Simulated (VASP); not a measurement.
# TaC: structure and properties in VASP, part 2 of 4

What structure does TaC take at this level, and what are its properties? The start is a cell from a database of measured crystal structures.

VASP 6.6.1; LDA; plane waves and PAW (Ta_pv, C).

Still holding for the runs below: This run has no spin polarisation. Its electron count is odd, so without a moment it is a metal by construction. The k-mesh is coarse for a metal.

So far. Step 2 (Full relaxation (LDA)): It ends with forces that vanish by symmetry and a pressure of -0.09 GPa. The volume lies -1.6 % from that of the database's start, which holds the thermal and zero-point expansion of its experiment. Step 3 (Second relaxation): It ends with forces that vanish by symmetry and a pressure of 0.02 GPa. The volume moved by under 0.01 %: the run met its threshold at the first step.

The database entry behind the starting cell differs from later determinations by our own check (0.1 to 0.3 % short, probably kX units), so it need not match the best structure at ambient conditions.

## 4. Single point with fields (LDA)

The relaxed cell gets a fresh self-consistent run, on a basis set for its own volume, to fix the density and to check the remaining stress.

INCAR

```
SYSTEM = TaC
PREC = Accurate
ENCUT = 520
EDIFF = 1E-06
NELM = 100
ISMEAR = 0
SIGMA = 0.05
LREAL = .FALSE.
ALGO = Normal
GGA = CA
NBANDS = 13
LASPH = .TRUE.
LORBIT = 11
LWAVE = .FALSE.
LCHARG = .TRUE.
ISIF = 2
LELF = .TRUE.
LVHAR = .TRUE.
```

POSCAR

```
TaC
1.0
    0.0000000000      2.2107645693      2.2107645693
    2.2107645693      0.0000000000      2.2107645693
    2.2107645693      2.2107645693      0.0000000000
Ta C
1 1
Direct
    0.0000000000      0.0000000000      0.0000000000
    0.5000000000      0.5000000000      0.5000000000
```

KPOINTS

```
Automatic mesh
0
Gamma
8 8 8
0 0 0
```

Potentials, in the order of the species: Ta_pv and C (LDA family, release 64).

The run is started by

```
mpirun -np 2 vasp_std
```

The program printed:

```text
[banner, memory and clock lines left out]
running    2 mpi-ranks, on    1 nodes
 distrk:  each k-point on    2 cores,    1 groups
 distr:  one band on    1 cores,    2 groups

 POSCAR found type information on POSCAR TaC
 POSCAR found :  2 types and       2 ions
 LDA part: xc-table for (Slater(with rela. corr.)+CA(PZ))
 , standard interpolation
|                                                                             |
|           W    W    AA    RRRRR   N    N  II  N    N   GGGG   !!!           |
|           W    W   A  A   R    R  NN   N  II  NN   N  G    G  !!!           |
|           W    W  A    A  R    R  N N  N  II  N N  N  G       !!!           |
|           W WW W  AAAAAA  RRRRR   N  N N  II  N  N N  G  GGG   !            |
|           WW  WW  A    A  R   R   N   NN  II  N   NN  G    G                |
|           W    W  A    A  R    R  N    N  II  N    N   GGGG   !!!           |
|                                                                             |
|     The number of bands has been changed from the values supplied in        |
|     The orbitals not found in the WAVECAR file will be initialized with     |
|     random numbers, which is usually adequate. For correlated               |
|     calculations, however, you should redo the groundstate calculation.     |
|     I found NBANDS = 13. Now, NBANDS = 14.                                  |
|                                                                             |

 POSCAR, INCAR and KPOINTS ok, starting setup
 FFT: planning ... GRIDC
 FFT: planning ... GRID_SOFT
 FFT: planning ... GRID
 WAVECAR not read
 entering main loop
       N       E                     dE             d eps       ncg     rms          rms(c)
DAV:   1     0.776464732199E+02    0.77646E+02   -0.76817E+03   812   0.104E+03
DAV:   2    -0.252445234413E+02   -0.10289E+03   -0.98150E+02   974   0.283E+02
DAV:   3    -0.277466534196E+02   -0.25021E+01   -0.24870E+01   980   0.400E+01
DAV:   4    -0.277600512542E+02   -0.13398E-01   -0.13397E-01   932   0.328E+00
DAV:   5    -0.277601331576E+02   -0.81903E-04   -0.81903E-04   958   0.239E-01    0.255E+01
DAV:   6    -0.243530271400E+02    0.34071E+01   -0.75908E+00   964   0.252E+01    0.928E+00
DAV:   7    -0.243214108208E+02    0.31616E-01   -0.58351E-01  1040   0.514E+00    0.617E+00
DAV:   8    -0.242908283171E+02    0.30583E-01   -0.14236E-01   932   0.244E+00    0.135E+00
DAV:   9    -0.242834427686E+02    0.73855E-02   -0.16057E-02   914   0.751E-01    0.116E-01
DAV:  10    -0.242833958787E+02    0.46890E-04   -0.11720E-03  1016   0.304E-01    0.168E-02
DAV:  11    -0.242833921980E+02    0.36806E-05   -0.29764E-05   938   0.474E-02    0.111E-02
DAV:  12    -0.242833912207E+02    0.97737E-06   -0.26051E-06   914   0.127E-02
   1 F= -.24283391E+02 E0= -.24282210E+02  d E =-.236296E-02
```

Run time: 6.2 s. Hardware: 2 MPI ranks of AMD EPYC 7R43, shared host; peak memory 0.18 GiB; 11 s of CPU time.

From OUTCAR (step 4):

```text
The static configuration has the point symmetry O_h .

 Found     29 irreducible k-points:

   k-points           NKPTS =     29   k-points in BZ     NKDIM =     29   number of bands    NBANDS=     14

   NELECT =      15.0000    total number of electrons

 E-fermi :   8.7924

 k-point     1 :       0.0000    0.0000    0.0000
  band No.  band energies     occupation
    ...
      6       7.1232      2.00000
      7       7.1232      2.00000
      8       8.1017      2.00000
      9       8.1017      2.00000
     10       8.1017      2.00000
     11       9.1837      0.00000
     12       9.1837      0.00000
     13      15.5684      0.00000
     14      18.6836      0.00000

 k-point     2 :       0.1250    0.0000    0.0000
  band No.  band energies     occupation
    ...
      5       5.5307      2.00000
      6       6.0326      2.00000
      7       6.0326      2.00000
      8       7.8150      2.00000
      9       7.8150      2.00000
     10       8.8749      0.01963
     11      11.4525      0.00000
     12      11.4525      0.00000
     13      16.3108      0.00000
     14      19.7748      0.00000

  Total        0.0032162      0.0032162      0.0032162      0.0000000      0.0000000      0.0000000
  in kB        0.2384489      0.2384489      0.2384489      0.0000000      0.0000000      0.0000000
  external PRESSURE =       0.2384489 kB  Pullay stress =       0.0000000 kB

 POSITION                                       TOTAL-FORCE (eV/Angst)
 -----------------------------------------------------------------------------------
      0.00000      0.00000      0.00000        -0.000000      0.000000     -0.000000
      2.21076      2.21076      2.21076         0.000000     -0.000000      0.000000
 -----------------------------------------------------------------------------------
    total drift:                                0.000000     -0.000000     -0.000000

  FREE ENERGIE OF THE ION-ELECTRON SYSTEM (eV)
  ---------------------------------------------------
  free  energy   TOTEN  =       -24.2833912207 eV

  energy  without entropy=      -24.2810282606  energy(sigma->0) =      -24.28220974

[... 11 parts as in an earlier step ...]

[... 2 further parts left out ...]
```

Numbers from this step:

```
SCF cycles : 12
bands      : 14
pressure   : 0.02384 GPa
```

Valence electrons inside each PAW sphere by angular momentum. Sphere charges, by row:

| atom | s (e) | p (e) | d (e) | tot (e) |
| --- | --- | --- | --- | --- |
| Ta1 | 0.309 | 6.286 | 2.449 | 9.044 |
| C2 | 0.86 | 1.601 | 0 | 2.461 |

Valence density in the ac plane of the conventional cell at fractional y = 0.000, with atoms of Ta and C within 0.2 Å of it. It is the smooth field of the valence electrons, not physical close to the nuclei.

Ten even steps from '_' (0.3 e/Å³) to '@' (4.2 e/Å³), each cell a mean:
```
@@##--____::------..__..++%%
**==..____..::::..______::++
::..__________..__________..
______________..____________
....______..----::________..
--::..__..==##%%**::____..--
----..__::**@@@@%%--....::--
----..__..++%%@@##--____::--
::..______::++**==..____..::
..__________..::..__________
..__________________________
--::________......______..--
%%**::____..----::..__..==##
@@%%--....::------..__::**@@
```
Columns run along a (4.4 Å), rows up along c (4.4 Å), edges of the conventional cell, whose origin can differ from the input's. Atoms in or near the plane, at fractional coordinates: Ta at (0.00, 0.00), Ta at (0.50, 0.50), C at (0.50, 0.00), C at (0.00, 0.50).

Electrostatic potential energy in the ac plane of the conventional cell at fractional y = 0.000, with atoms of Ta and C within 0.2 Å of it. With pseudopotentials it is smooth inside the atoms' cores, unlike the true potential.

Values in eV, 14 rows by 14 columns, each cell a mean:
```
-26 -24 -18 -11  -6 -25 -44 -39 -41 -10  -8 -15 -21 -25
-22 -20 -15  -8  -3  -7 -25 -31 -15  -4  -5 -12 -18 -21
-16 -14  -9  -4  -2  -3  -6  -7  -5  -2  -2  -6 -12 -15
 -8  -6  -3  -2  -4  -8 -11 -12 -10  -6  -2  -2  -5  -8
-13  -7  -3  -3  -9 -15 -18 -19 -17 -12  -6  -2  -4 -10
-45 -30  -7  -6 -14 -20 -24 -25 -22 -17 -10  -5 -15 -41
-24 -45 -13  -8 -16 -22 -26 -28 -25 -19 -12  -7 -31 -39
-39 -41 -10  -8 -15 -21 -25 -26 -24 -18 -11  -6 -25 -44
-31 -15  -4  -5 -12 -18 -21 -22 -20 -15  -8  -3  -7 -25
 -7  -5  -2  -2  -6 -12 -15 -16 -14  -9  -4  -2  -3  -6
-12 -10  -6  -2  -2  -5  -8  -8  -6  -3  -2  -4  -8 -11
-19 -17 -12  -6  -2  -4 -10 -13  -7  -3  -3  -9 -15 -18
-25 -22 -17 -10  -5 -15 -41 -45 -30  -7  -6 -14 -20 -24
-28 -25 -19 -12  -7 -31 -39 -24 -45 -13  -8 -16 -22 -26
```
Columns run along a (4.4 Å; values clipped at the 3rd and 97th percentile), rows up along c (4.4 Å), edges of the conventional cell, whose origin can differ from the input's. Atoms in or near the plane, at fractional coordinates: Ta at (0.00, 0.00), Ta at (0.50, 0.50), C at (0.50, 0.00), C at (0.00, 0.50).

ELF in the ac plane of the conventional cell at fractional y = 0.000, with atoms of Ta and C within 0.2 Å of it. It is the smooth field of the valence electrons, not physical close to the nuclei.

Values, 14 rows by 14 columns, each cell a mean:
```
0.05 0.23 0.41 0.31 0.59 0.72 0.39 0.27 0.61 0.73 0.40 0.35 0.35 0.11
0.33 0.40 0.34 0.25 0.55 0.75 0.72 0.70 0.76 0.69 0.37 0.26 0.39 0.35
0.38 0.31 0.21 0.24 0.43 0.55 0.59 0.60 0.58 0.49 0.31 0.20 0.26 0.35
0.41 0.39 0.35 0.30 0.24 0.25 0.31 0.32 0.29 0.24 0.25 0.31 0.37 0.40
0.72 0.72 0.62 0.35 0.21 0.34 0.41 0.41 0.38 0.27 0.24 0.49 0.69 0.73
0.51 0.69 0.72 0.39 0.31 0.40 0.23 0.17 0.31 0.38 0.29 0.58 0.76 0.61
0.10 0.51 0.72 0.41 0.38 0.33 0.05 0.01 0.17 0.41 0.32 0.60 0.70 0.27
0.27 0.61 0.73 0.40 0.35 0.35 0.11 0.05 0.23 0.41 0.31 0.59 0.72 0.39
0.70 0.76 0.69 0.37 0.26 0.39 0.35 0.33 0.40 0.34 0.25 0.55 0.75 0.72
0.60 0.58 0.49 0.31 0.20 0.26 0.35 0.38 0.31 0.21 0.24 0.43 0.55 0.59
0.32 0.29 0.24 0.25 0.31 0.37 0.40 0.41 0.39 0.35 0.30 0.24 0.25 0.31
0.41 0.38 0.27 0.24 0.49 0.69 0.73 0.72 0.72 0.62 0.35 0.21 0.34 0.41
0.17 0.31 0.38 0.29 0.58 0.76 0.61 0.51 0.69 0.72 0.39 0.31 0.40 0.23
0.01 0.17 0.41 0.32 0.60 0.70 0.27 0.10 0.51 0.72 0.41 0.38 0.33 0.05
```
Columns run along a (4.4 Å), rows up along c (4.4 Å), edges of the conventional cell, whose origin can differ from the input's. Atoms in or near the plane, at fractional coordinates: Ta at (0.00, 0.00), Ta at (0.50, 0.50), C at (0.50, 0.00), C at (0.00, 0.50).

In this run the pressure is 0.02 GPa, small enough to go on.

## 5. Band structure (LDA)

The mesh alone shows little of the dispersion and can miss band extrema, so KPOINTS_OPT adds a path through the symmetry points after the self-consistent cycle.

INCAR

```
SYSTEM = TaC
PREC = Accurate
ENCUT = 520
EDIFF = 1E-06
NELM = 100
ISMEAR = 0
SIGMA = 0.05
LREAL = .FALSE.
ALGO = Normal
GGA = CA
NBANDS = 19
LASPH = .TRUE.
LORBIT = 11
LWAVE = .FALSE.
LCHARG = .FALSE.
KPAR = 2
```

POSCAR is that of step 4.

KPOINTS is that of step 4.

KPOINTS_OPT

```
Line mode
16
Line-mode
Reciprocal
  0.00000000   0.00000000   0.00000000 GAMMA
  0.50000000   0.00000000   0.50000000 X

  0.50000000   0.00000000   0.50000000 X
  0.50000000   0.25000000   0.75000000 W

  0.50000000   0.25000000   0.75000000 W
  0.37500000   0.37500000   0.75000000 K

  0.37500000   0.37500000   0.75000000 K
  0.00000000   0.00000000   0.00000000 GAMMA

  0.00000000   0.00000000   0.00000000 GAMMA
  0.50000000   0.50000000   0.50000000 L

  0.50000000   0.50000000   0.50000000 L
  0.62500000   0.25000000   0.62500000 U

  0.62500000   0.25000000   0.62500000 U
  0.50000000   0.25000000   0.75000000 W

  0.50000000   0.25000000   0.75000000 W
  0.50000000   0.50000000   0.50000000 L

  0.50000000   0.50000000   0.50000000 L
  0.37500000   0.37500000   0.75000000 K

  0.62500000   0.25000000   0.62500000 U
  0.50000000   0.00000000   0.50000000 X
```

The run is started by

```
mpirun -np 2 vasp_std
```

The program printed:

```text
[... set-up lines as in an earlier step ...]
 entering main loop
       N       E                     dE             d eps       ncg     rms          rms(c)
DAV:   1     0.929007843838E+02    0.92901E+02   -0.70605E+03  1105   0.768E+02
DAV:   2    -0.242987573884E+02   -0.11720E+03   -0.11031E+03  1233   0.252E+02
DAV:   3    -0.277481324730E+02   -0.34494E+01   -0.34106E+01  1250   0.383E+01
DAV:   4    -0.277601041194E+02   -0.11972E-01   -0.11970E-01  1207   0.256E+00
DAV:   5    -0.277601339812E+02   -0.29862E-04   -0.29862E-04  1209   0.131E-01    0.255E+01
DAV:   6    -0.243737333089E+02    0.33864E+01   -0.52467E+00  1290   0.186E+01    0.909E+00
DAV:   7    -0.243224511961E+02    0.51282E-01   -0.40289E-01  1141   0.383E+00    0.633E+00
DAV:   8    -0.242875794030E+02    0.34872E-01   -0.73642E-02  1153   0.185E+00    0.164E+00
DAV:   9    -0.242835075008E+02    0.40719E-02   -0.58545E-03  1165   0.505E-01    0.122E-01
DAV:  10    -0.242833987114E+02    0.10879E-03   -0.37575E-04  1222   0.166E-01    0.754E-02
DAV:  11    -0.242833912841E+02    0.74274E-05   -0.10781E-05  1150   0.250E-02    0.147E-02
DAV:  12    -0.242833912369E+02    0.47155E-07   -0.84516E-07   820   0.687E-03
   1 F= -.24283391E+02 E0= -.24282210E+02  d E =-.236267E-02
 Start KPOINTS_OPT (optional k-point list driver)
k-point batch [1-29\160]
       N       E                     dE             ncg
DAV:   1    -0.775721218429E+03   -0.14913E+05     1118
DAV:   2    -0.385653759117E+04   -0.30808E+04     1254
DAV:   3    -0.392983913021E+04   -0.73302E+02     1250
DAV:   4    -0.393007345619E+04   -0.23433E+00     1218
DAV:   5    -0.393007411806E+04   -0.66186E-03     1224
DAV:   6    -0.393007412194E+04   -0.38873E-05     1214
DAV:   7    -0.393007412198E+04   -0.40546E-07      911
[...]
k-point batch [146-160\160]
       N       E                     dE             ncg
DAV:   1     0.866864720134E+04   -0.10431E+05      570
DAV:   2     0.702809212745E+04   -0.16406E+04      646
DAV:   3     0.698558281912E+04   -0.42509E+02      647
DAV:   4     0.698543059418E+04   -0.15222E+00      596
DAV:   5     0.698543019327E+04   -0.40091E-03      627
DAV:   6     0.698543019112E+04   -0.21506E-05      623
DAV:   7     0.698543019110E+04   -0.19217E-07      484
```

Run time: 22 s. Hardware: 2 MPI ranks; peak memory 0.22 GiB; 42 s of CPU time.

Parts of OUTCAR (step 5):

```text
   k-points           NKPTS =     29   k-points in BZ     NKDIM =     29   number of bands    NBANDS=     19

   NELECT =      15.0000    total number of electrons

 E-fermi :   8.7924

 k-point     1 :       0.0000    0.0000    0.0000
  band No.  band energies     occupation
    ...
      6       7.1233      2.00000
      7       7.1233      2.00000
      8       8.1016      2.00000
      9       8.1016      2.00000
     10       8.1016      2.00000
     11       9.1837      0.00000
     12       9.1837      0.00000
     13      15.5683      0.00000
     14      18.6836      0.00000
     15      20.6344      0.00000
    ...

  Total        0.0038373      0.0038373      0.0038373     -0.0000000      0.0000000     -0.0000000
  in kB        0.2844980      0.2844980      0.2844980     -0.0000000      0.0000000     -0.0000000
  external PRESSURE =       0.2844980 kB  Pullay stress =       0.0000000 kB

  FREE ENERGIE OF THE ION-ELECTRON SYSTEM (eV)
  ---------------------------------------------------
  free  energy   TOTEN  =       -24.2833912369 eV

  energy  without entropy=      -24.2810285654  energy(sigma->0) =      -24.28220990

[... 9 parts as in an earlier step ...]

[... 8 further parts left out ...]
```

Spin-orbit coupling is off here; with elements this heavy it splits and shifts levels by tenths of an eV or more.

Numbers from this step:

- bands: 19
- pressure: 0.02845 GPa

The electronic bands at the labelled points (eV, zero at the Fermi level; # counts the bands kept):

| point | #1 | #2 | #3 | #4 | #5 | #6 | #7 | #8 |
| --- | --- | --- | --- | --- | --- | --- | --- | --- |
| Γ | -1.67 | -1.67 | -1.67 | -0.69 | -0.69 | -0.69 | 0.39 | 0.39 |
| 0.47 of the way | -6.10 | -3.45 | -2.69 | -2.69 | 1.20 | 2.74 | 2.74 | 5.46 |
| X | -4.95 | -4.75 | -1.94 | -1.94 | 2.41 | 3.93 | 3.93 | 6.89 |
| 0.47 of the way | -5.16 | -4.93 | -3.87 | -0.98 | 3.42 | 3.89 | 3.94 | 6.83 |
| W | -5.61 | -5.24 | -5.24 | 1.40 | 1.40 | 3.94 | 4.89 | 6.43 |
| 0.53 of the way | -6.01 | -5.13 | -4.63 | -0.07 | 2.51 | 3.91 | 5.44 | 6.54 |
| K | -6.20 | -5.09 | -4.12 | -0.87 | 2.95 | 3.83 | 6.22 | 6.36 |
| 0.47 of the way | -6.63 | -5.14 | -4.76 | 0.00 | 2.12 | 2.40 | 3.95 | 8.75 |
| Γ | -1.67 | -1.67 | -1.67 | -0.69 | -0.69 | -0.69 | 0.39 | 0.39 |
| 0.47 of the way | -5.21 | -4.24 | -4.24 | -0.04 | -0.04 | 0.72 | 5.27 | 5.27 |
| L | -9.09 | -5.84 | -5.84 | 2.51 | 2.51 | 3.54 | 5.35 | 9.95 |
| 0.47 of the way | -8.19 | -5.46 | -5.36 | 1.25 | 2.46 | 3.16 | 7.29 | 8.76 |
| U | -6.20 | -5.09 | -4.12 | -0.87 | 2.95 | 3.83 | 6.22 | 6.36 |
| 0.47 of the way | -6.01 | -5.13 | -4.63 | -0.07 | 2.51 | 3.91 | 5.44 | 6.54 |
| W | -5.61 | -5.24 | -5.24 | 1.40 | 1.40 | 3.94 | 4.89 | 6.43 |
| 0.47 of the way | -7.62 | -5.33 | -5.11 | 1.38 | 1.57 | 3.50 | 7.36 | 7.57 |
| L | -9.09 | -5.84 | -5.84 | 2.51 | 2.51 | 3.54 | 5.35 | 9.95 |
| 0.47 of the way | -8.19 | -5.46 | -5.36 | 1.25 | 2.46 | 3.16 | 7.29 | 8.76 |
| K | -6.20 | -5.09 | -4.12 | -0.87 | 2.95 | 3.83 | 6.22 | 6.36 |
| jump to U | -6.20 | -5.09 | -4.12 | -0.87 | 2.95 | 3.83 | 6.22 | 6.36 |
| 0.53 of the way | -5.17 | -4.85 | -2.72 | -1.87 | 3.56 | 3.70 | 3.93 | 6.87 |
| X | -4.95 | -4.75 | -1.94 | -1.94 | 2.41 | 3.93 | 3.93 | 6.89 |

Of the projections kept (Ta, C), the largest for each band there; the rest of the weight can lie on other orbitals:

| point | #1 | #2 | #3 | #4 | #5 | #6 | #7 | #8 |
| --- | --- | --- | --- | --- | --- | --- | --- | --- |
| Γ | Ta 1.00 | Ta 1.00 | Ta 1.00 | C 0.94 | C 0.94 | C 0.94 | Ta 1.00 | Ta 1.00 |
| X | Ta 1.00 | C 0.56 | C 0.80 | C 0.80 | Ta 1.00 | Ta 1.00 | Ta 1.00 | Ta 0.99 |
| W | Ta 0.54 | Ta 0.65 | Ta 0.65 | Ta 0.67 | Ta 0.67 | Ta 1.00 | Ta 0.98 | Ta 0.82 |
| K | Ta 0.68 | Ta 0.55 | Ta 0.52 | Ta 0.71 | Ta 1.00 | Ta 0.81 | Ta 0.81 | Ta 0.89 |
| Γ | Ta 1.00 | Ta 1.00 | Ta 1.00 | C 0.94 | C 0.94 | C 0.94 | Ta 1.00 | Ta 1.00 |
| L | Ta 0.68 | Ta 0.62 | Ta 0.62 | Ta 0.96 | Ta 0.96 | Ta 0.79 | Ta 0.59 | Ta 0.60 |

The electronic bands as a text plot (rows in eV, shown from -8.0 to 6.8 only):

```
    6.5 |     *     *****     *   *        *  *******     * ***
    5.9 |    *          ***           *  *      *  *   * *
    5.2 |   *          *       *          *      *      *     *
    4.6 |           ***    **        *            *
    4.0 |  *   ***********   *                 ******        ****
    3.4 |    **    *      *   * *        ******      ******** **
    2.8 | *       * *   ** **  *    *     ** ****       **  **  *
    2.2 |   *  ***   * *  ** *          *****    *    ** ***
    1.5 |    **       *    *  * *  *   *    *     *****   *
    0.9 |* **        **   * * ** *    **         *         *
    0.3 |**            *       ** * ***      *              *
   -0.3 |*          *    *   *  ** * *        * *
   -0.9 |          *    *     ** ****          *             *
   -1.5 |*        *             ***                           *
   -2.2 | **   ****              * *                           **
   -2.8 |  ****                 *   *                          *
   -3.4 | * *      *            *   *                         *
   -4.0 |  * **         *     **     *         *             *
   -4.6 |      ******  * **  ***     **      ** *  **       *  **
   -5.2 |       ***************        *    ***********    ******
   -5.8 |   *  *      **              * ****    ***   *****   *
   -6.5 |    **         **   *                **   *         *
   -7.1 |                 *            *            *       *
   -7.7 |                  **                *       *     *
         Γ       X    W  K        Γ      L     U  W     L   K|U X
```

There is no gap at this level.

(Continued in part 3 of 4.)

[Lines on the potential files, build, host, timing and source positions are cut from VASP's logs without a mark.]

[Logs are printed without paths, hosts, clocks, repeated set-up lines and the standing remarks that a program may print on its own settings, such as how far it seeks lower states.]

[Hosts, paths, dates, database ids (printed as entryN), source tags and the programs' standing remarks are cut or masked in the printed files.]

[A measured line is paired with the nearest computed mode of its activity, which favours agreement.]

[In band tables of VASP the shares of atoms and orbitals are scaled to a sum of 1 inside the atoms' spheres.]
